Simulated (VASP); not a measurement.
# Y2C (R-3m) in VASP: single point with PBEsol

Aim: the single point of Y2C with PBEsol.

Program: VASP 6.6.1. These are calculated values, not measurements. Logs are shortened: lines on timing, memory, paths and dates and some standing lists are left out, and cuts for length are marked.

**1. The cell of the first run**

The structure is trigonal, space group R-3m (No. 166). Conventional cell: a = 3.562 Å, b = 3.562 Å, c = 18.273 Å, α = 90.00°, β = 90.00°, γ = 120.00°. Within 3.2 Å of Y (site symmetry 3m) lie 3 C at 2.45 Å. Within 3.2 Å of C (site symmetry -3m) lie 6 Y at 2.45 Å.

**2. Single point, PBEsol**

Contents of INCAR:

```
  PREC = Accurate
  ENCUT = 520
  EDIFF = 1E-7
  ISMEAR = 0
  SIGMA = 0.1
  LREAL = F
  LASPH = T
  NELM = 80
  ALGO = Normal
  ISIF = 2
  LWAVE = F
  LCHARG = F
  GGA = PS
  NBANDS = 20
```

Contents of KPOINTS:

```
Automatic mesh
0
Gamma
  15 15 15
```

Contents of POSCAR:

```
Y2C
1.0
    1.7809354793      1.0282235784      6.0910454184
   -1.7809354793      1.0282235784      6.0910454184
    0.0000000000     -2.0564471568      6.0910454184
Y C
2 1
Direct
    0.2601766416      0.2601766416      0.2601766416
    0.7398233584      0.7398233584      0.7398233584
    0.0000000000      0.0000000000      0.0000000000
```

Potentials or basis: VASP PAW PBE potentials, release 64 (Y_sv, C).

Run with:

```console
$ cat potpaw_PBE.64/Y_sv/POTCAR potpaw_PBE.64/C/POTCAR > POTCAR
$ mpirun -np 1 vasp_std > vasp.out
```

OUTCAR:

```text
PREC = Accurate
   ENCUT = 520
   EDIFF = 1E-7
   ISMEAR = 0
   LREAL = F
   LASPH = T
   NELM = 80
   ISIF = 2
   GGA = PS

 ion  position               nearest neighbor table
   1  0.260  0.260  0.260-   3 2.45   3 2.45   3 2.45   2 3.37   2 3.37   2 3.37   2 3.99   2 3.99
                             2 3.99
   2  0.740  0.740  0.740-   3 2.45   3 2.45   3 2.45   1 3.37   1 3.37   1 3.37   1 3.99   1 3.99
                             1 3.99
   3  0.000  0.000  0.000-   2 2.45   2 2.45   1 2.45   1 2.45   2 2.45   1 2.45

  LATTYP: Found a trigonal (rhomboedric) cell.
 ALAT       =     6.4288264246
 COS(alpha) =     0.8465160501

  Lattice vectors:

 A1 = (   1.7809354793,   1.0282235784,   6.0910454184)
 A2 = (  -1.7809354793,   1.0282235784,   6.0910454184)
 A3 = (   0.0000000000,  -2.0564471568,   6.0910454184)

Analysis of symmetry for initial positions (statically):
=====================================================================
 Subroutine PRICEL returns:
 Original cell was already a primitive cell.

 Routine SETGRP: Setting up the symmetry group for a
 trigonal (rhombohedral) supercell.

 Subroutine GETGRP returns: Found 12 space group operations
 (whereof 12 operations were pure point group operations)
 out of a pool of 12 trial point group operations.

The static configuration has the point symmetry D_3d.

Analysis of symmetry for dynamics (positions and initial velocities):
=====================================================================
 Subroutine PRICEL returns:
 Original cell was already a primitive cell.

 Routine SETGRP: Setting up the symmetry group for a
 trigonal (rhombohedral) supercell.

 Subroutine GETGRP returns: Found 12 space group operations
 (whereof 12 operations were pure point group operations)
 out of a pool of 12 trial point group operations.

The dynamic configuration has the point symmetry D_3d.

 Subroutine INISYM returns: Found 12 space group operations
 (whereof 12 operations are pure point group operations),
 and found     1 'primitive' translations

----------------------------------------------------------------------------------------

                                     Primitive cell

  volume of cell :      66.9235

  direct lattice vectors                    reciprocal lattice vectors
     1.780935479  1.028223578  6.091045418     0.280751327  0.162091855  0.054725143
    -1.780935479  1.028223578  6.091045418    -0.280751327  0.162091855  0.054725143
     0.000000000 -2.056447157  6.091045418     0.000000000 -0.324183709  0.054725143

  length of vectors
     6.428826425  6.428826425  6.428826425     0.328770313  0.328770313  0.328770313

  position of ions in fractional coordinates (direct lattice)
     0.260176642  0.260176642  0.260176642
     0.739823358  0.739823358  0.739823358
     0.000000000  0.000000000  0.000000000

  ion indices of the primitive-cell ions
   primitive index   ion index
                 1           1
                 2           2
                 3           3

----------------------------------------------------------------------------------------

 KPOINTS: Automatic mesh

Automatic generation of k-mesh.
 Grid dimensions read from file:
 generate k-points for:   15   15   15

 Generating k-lattice:

  Cartesian coordinates                     Fractional coordinates (reciprocal lattice)
     0.018716755  0.010806124  0.003648343     0.066666667  0.000000000  0.000000000
    -0.018716755  0.010806124  0.003648343     0.000000000  0.066666667  0.000000000
     0.000000000 -0.021612247  0.003648343     0.000000000  0.000000000  0.066666667

  Length of vectors
     0.021918021  0.021918021  0.021918021

  Shift w.r.t. Gamma in fractional coordinates (k-lattice)
     0.000000000  0.000000000  0.000000000

 Subroutine IBZKPT returns following result:
 ===========================================

 Found    344 irreducible k-points:

 Following reciprocal coordinates:
            Coordinates               Weight
  0.000000  0.000000  0.000000      1.000000
  0.066667 -0.000000  0.000000      6.000000
  0.133333  0.000000  0.000000      6.000000
  0.200000 -0.000000  0.000000      6.000000
  0.266667  0.000000  0.000000      6.000000
  0.333333 -0.000000 -0.000000      6.000000
[... 16 lines left out ...]
  0.133333  0.133333  0.000000      6.000000
  0.200000  0.133333  0.000000     12.000000
 [... further k-points ...]
   k-points           NKPTS =    344   k-points in BZ     NKDIM =    344   number of bands    NBANDS=     20
   number of dos      NEDOS =    301   number of ions     NIONS =      3
   total plane-waves  NPLWV = 110592
   dimension x,y,z NGX =    48 NGY =   48 NGZ =   48
   dimension x,y,z NGXF=    96 NGYF=   96 NGZF=   96
   ions per type =               2   1
   NGX,Y,Z   is equivalent  to a cutoff of  12.41, 12.41, 12.41 a.u.
   NGXF,Y,Z  is equivalent  to a cutoff of  24.83, 24.83, 24.83 a.u.
 SYSTEM =  unknown system
   PREC   = accura    normal or accurate (medium, high low for compatibility)
   ISTART =      0    job   : 0-new  1-cont  2-samecut
   ICHARG =      2    charge: 1-file 2-atom 10-const
   ISPIN  =      1    spin polarized calculation?
   LNONCOLLINEAR =      F non collinear calculations
   LSORBIT =      F    spin-orbit coupling
   LASPH  =      T    aspherical Exc in radial PAW
   ENCUT  =  520.0 eV  38.22 Ry    6.18 a.u.  11.95 11.95 11.95*2*pi/ulx,y,z
   NELM   =     80;   NELMIN=  2; NELMDL= -5     # of ELM steps
   EDIFF  = 0.1E-06   stopping-criterion for ELM
   LREAL  =      F    real-space projection
   EDIFFG = 0.1E-05   stopping-criterion for IOM
   NSW    =      0    number of steps for IOM
   IBRION =     -1    ionic relax: 0-MD 1-quasi-New 2-CG
   NFREE  =      0    steps in history (QN), initial steepest desc. (CG)
   ISIF   =      2    stress and relaxation
   ISYM   =      2    0-nonsym 1-usesym 2-fastsym
   POTIM  = 0.5000    time-step for ionic-motion
   TEBEG  =    0.0;   TEEND  =   0.0 temperature during run
   PSTRESS=    0.0 pullay stress
   NELECT =      26.0000    total number of electrons
   NUPDOWN=      -1.0000    fix difference up-down
   EMIN   =  10.00;   EMAX   =-10.00  energy-range for DOS
   EFERMI =   0.00;   METHOD = LEGACY
   ISMEAR =     0;   SIGMA  =   0.10  broadening in eV -4-tet -1-fermi 0-gaus
   EFERMI_NEDOS =   21; number of points for ismear=-14 and -15
   IALGO  =     38    algorithm
   IMIX   =      4    mixing-type and parameters
     AMIX     =   0.40;   BMIX     =  1.00
     AMIX_MAG =   1.60;   BMIX_MAG =  1.00
  volume/ion in A,a.u.               =      22.31       150.54
  Fermi-wavevector in a.u.,A,eV,Ry     =   1.194556  2.257383 19.415008  1.426963
  Thomas-Fermi vector in A             =   2.330543
   LORBIT       =      0    0 simple, 1 ext, 2 COOP (PROOUT), +10 PAW based schemes
   GGA     = PS    functional components
   LHFCALC =     F    Hartree Fock is set to
   AEXX    =    0.0000 exact exchange contribution
   IVDW    =     0    specifies the selected vdW correction
   LEPSILON=     F    determine dielectric tensor
   LRPA    =     F    only Hartree local field effects (RPA)
 non-spin polarized calculation
 Gauss-broadening in eV      SIGMA  =   0.10
  energy-cutoff  :      520.00
  volume of cell :       66.92
 maximum number of plane-waves:      1840
   NGX = 23   NGY = 23   NGZ = 23

 number of electron      26.0000001 magnetization

 Free energy of the ion-electron system (eV)
  ---------------------------------------------------
  ext. energy  EPLUGINS =         0.00000000
  ---------------------------------------------------
  free energy    TOTEN  =       -24.28140371 eV

  energy without entropy =      -24.26598688  energy(sigma->0) =      -24.27369530

 E-fermi :   3.3263     XC(G=0): -10.0301

 val. band max:        3.3250548662   @ k =  -0.2000  -0.4000   0.1333
 cond. band min:       3.3298901556   @ k =   0.4667   0.4667   0.1333
 fundamental gap:      0.0048352894
 Fermi energy:         3.3263099726

 k-point     1 :       0.0000    0.0000    0.0000
  band No.  band energies     occupation
      1     -38.5230      2.00000
      2     -38.4397      2.00000
      3     -18.9513      2.00000
      4     -18.3531      2.00000
      5     -18.3531      2.00000
      6     -18.2767      2.00000
[... 12 lines left out ...]
     19       7.5703      0.00000
     20       8.2420      0.00000

 k-point     2 :       0.0667   -0.0000    0.0000
  band No.  band energies     occupation
      1     -38.5199      2.00000
      2     -38.4383      2.00000
      3     -18.9427      2.00000
      4     -18.3818      2.00000
      5     -18.3605      2.00000
      6     -18.2995      2.00000
[... 12 lines left out ...]
     19       7.9112      0.00000
     20       8.2945      0.00000

 k-point     3 :       0.1333    0.0000    0.0000
  band No.  band energies     occupation
      1     -38.5110      2.00000
      2     -38.4344      2.00000
      3     -18.9189      2.00000
      4     -18.4564      2.00000
      5     -18.3808      2.00000
      6     -18.3617      2.00000
[... 12 lines left out ...]
     19       7.7228      0.00000
     20       8.5083      0.00000

 k-point     4 :       0.2000   -0.0000    0.0000
  band No.  band energies     occupation
      1     -38.4976      2.00000
      2     -38.4290      2.00000
      3     -18.8866      2.00000
      4     -18.5595      2.00000
      5     -18.4461      2.00000
      6     -18.4096      2.00000
[... 12 lines left out ...]
     19       7.6129      0.00000
     20       8.5392      0.00000

 k-point     5 :       0.2667    0.0000    0.0000
  band No.  band energies     occupation
      1     -38.4815      2.00000
      2     -38.4234      2.00000
      3     -18.8620      2.00000
      4     -18.6697      2.00000
      5     -18.5262      2.00000
      6     -18.4415      2.00000
[... 12 lines left out ...]
     19       7.7859      0.00000
     20       8.4843      0.00000

 k-point     6 :       0.3333   -0.0000   -0.0000
  band No.  band energies     occupation
      1     -38.4650      2.00000
      2     -38.4192      2.00000
      3     -18.8754      2.00000
      4     -18.7595      2.00000
      5     -18.5671      2.00000
      6     -18.4711      2.00000
[... 12 lines left out ...]
     19       8.3086      0.00000
     20       8.4380      0.00000

 k-point     7 :       0.4000   -0.0000    0.0000
  band No.  band energies     occupation
      1     -38.4505      2.00000
      2     -38.4175      2.00000
      3     -18.9253      2.00000
      4     -18.8175      2.00000
      5     -18.5562      2.00000
      6     -18.4938      2.00000
[... 12 lines left out ...]
     19       8.4672      0.00000
     20       8.9337      0.00000
[... 277 lines left out ...]
 k-point    20 :      -0.2000    0.0667   -0.0000
  band No.  band energies     occupation
      1     -38.4883      2.00000
      2     -38.4252      2.00000
      3     -18.8712      2.00000
      4     -18.6171      2.00000
      5     -18.5137      2.00000
      6     -18.4192      2.00000
[... 12 lines left out ...]
     19       7.9181      0.00000
     20       8.5807      0.00000

 k-point    21 :      -0.1333    0.0667   -0.0000
  band No.  band energies     occupation
      1     -38.5030      2.00000
      2     -38.4308      2.00000
      3     -18.9006      2.00000
      4     -18.5119      2.00000
      5     -18.4427      2.00000
      6     -18.3765      2.00000
[... 12 lines left out ...]
     19       7.9825      0.00000
     20       8.4120      0.00000

 k-point    22 :      -0.0667    0.0667    0.0000
  band No.  band energies     occupation
      1     -38.5140      2.00000
      2     -38.4355      2.00000
      3     -18.9278      2.00000
      4     -18.4286      2.00000
      5     -18.3853      2.00000
      6     -18.3338      2.00000
[... 12 lines left out ...]
     19       8.0896      0.00000
     20       8.1658      0.00000

 k-point    23 :       0.1333    0.1333    0.0000
  band No.  band energies     occupation
      1     -38.5106      2.00000
      2     -38.4347      2.00000
      3     -18.9153      2.00000
      4     -18.4575      2.00000
      5     -18.3846      2.00000
      6     -18.3632      2.00000
[... 12 lines left out ...]
     19       7.5224      0.00000
     20       8.7163      0.00000

 k-point    24 :       0.2000    0.1333    0.0000
  band No.  band energies     occupation
      1     -38.5023      2.00000
      2     -38.4315      2.00000
      3     -18.8944      2.00000
      4     -18.5160      2.00000
      5     -18.4427      2.00000
      6     -18.3778      2.00000
[... 12 lines left out ...]
     19       7.7451      0.00000
     20       8.6539      0.00000

 [... further k-points ...]
[... 5 lines left out ...]
  --------------------------------------------------------------------------------------
  -------------------------------------------------------------------------------------
  Total       -0.0413046     -0.0413046     -0.0293642      0.0000000      0.0000000      0.0000000
  in kB       -0.9888489     -0.9888489     -0.7029913      0.0000000      0.0000000      0.0000000
  external PRESSURE =      -0.8935630 kB  Pullay stress =       0.0000000 kB

 VOLUME and BASIS-vectors are now :
 -----------------------------------------------------------------------------
  energy-cutoff  :      520.00
  volume of cell :       66.92
      direct lattice vectors                 reciprocal lattice vectors
     1.780935479  1.028223578  6.091045418     0.280751327  0.162091855  0.054725143
    -1.780935479  1.028223578  6.091045418    -0.280751327  0.162091855  0.054725143
     0.000000000 -2.056447157  6.091045418     0.000000000 -0.324183709  0.054725143

 POSITION                                       TOTAL-FORCE (eV/Angst)
 -----------------------------------------------------------------------------------
      0.00000      0.00000      4.75424         0.000000     -0.000000      0.003088
      0.00000      0.00000     13.51889         0.000000     -0.000000     -0.003088
      0.00000      0.00000      0.00000         0.000000      0.000000      0.000000
 -----------------------------------------------------------------------------------
    total drift:                               -0.000000     -0.000000      0.000000

  FREE ENERGIE OF THE ION-ELECTRON SYSTEM (eV)
  ---------------------------------------------------
  free  energy   TOTEN  =       -24.2814037146 eV

  energy  without entropy=      -24.2659868827  energy(sigma->0) =      -24.27369530
```

Wall time 17 min (1 thread of AMD EPYC 7R13 (Zen 3), shared host); peak memory 0.65 GiB.

What came out:

```
Free energy            : -24.2814 eV
Pressure               : -0.1 GPa
Largest force          : 0.003 eV/Å
Band gap on the k mesh : zero (bands 13 and 14 overlap by 0.38 eV)
```

Forces in eV/Å, atoms in the order of the input:
```
Y    0.000  0.000  0.003
Y    0.000  0.000 -0.003
C    0.000  0.000  0.000
```

Levels at points of the mesh, in eV from the Fermi level:
| k point | band 10 | band 11 | band 12 | band 13 | band 14 | band 15 | band 16 | band 17 |
| --- | --- | --- | --- | --- | --- | --- | --- | --- |
| (0.00, 0.00, 0.00) | -3.52 | -1.95 | -1.37 | -1.37 | 2.09 | 2.16 | 2.16 | 4.01 |

Caveat: the PAW data sets were made with another functional, which shifts forces and pressure a little.
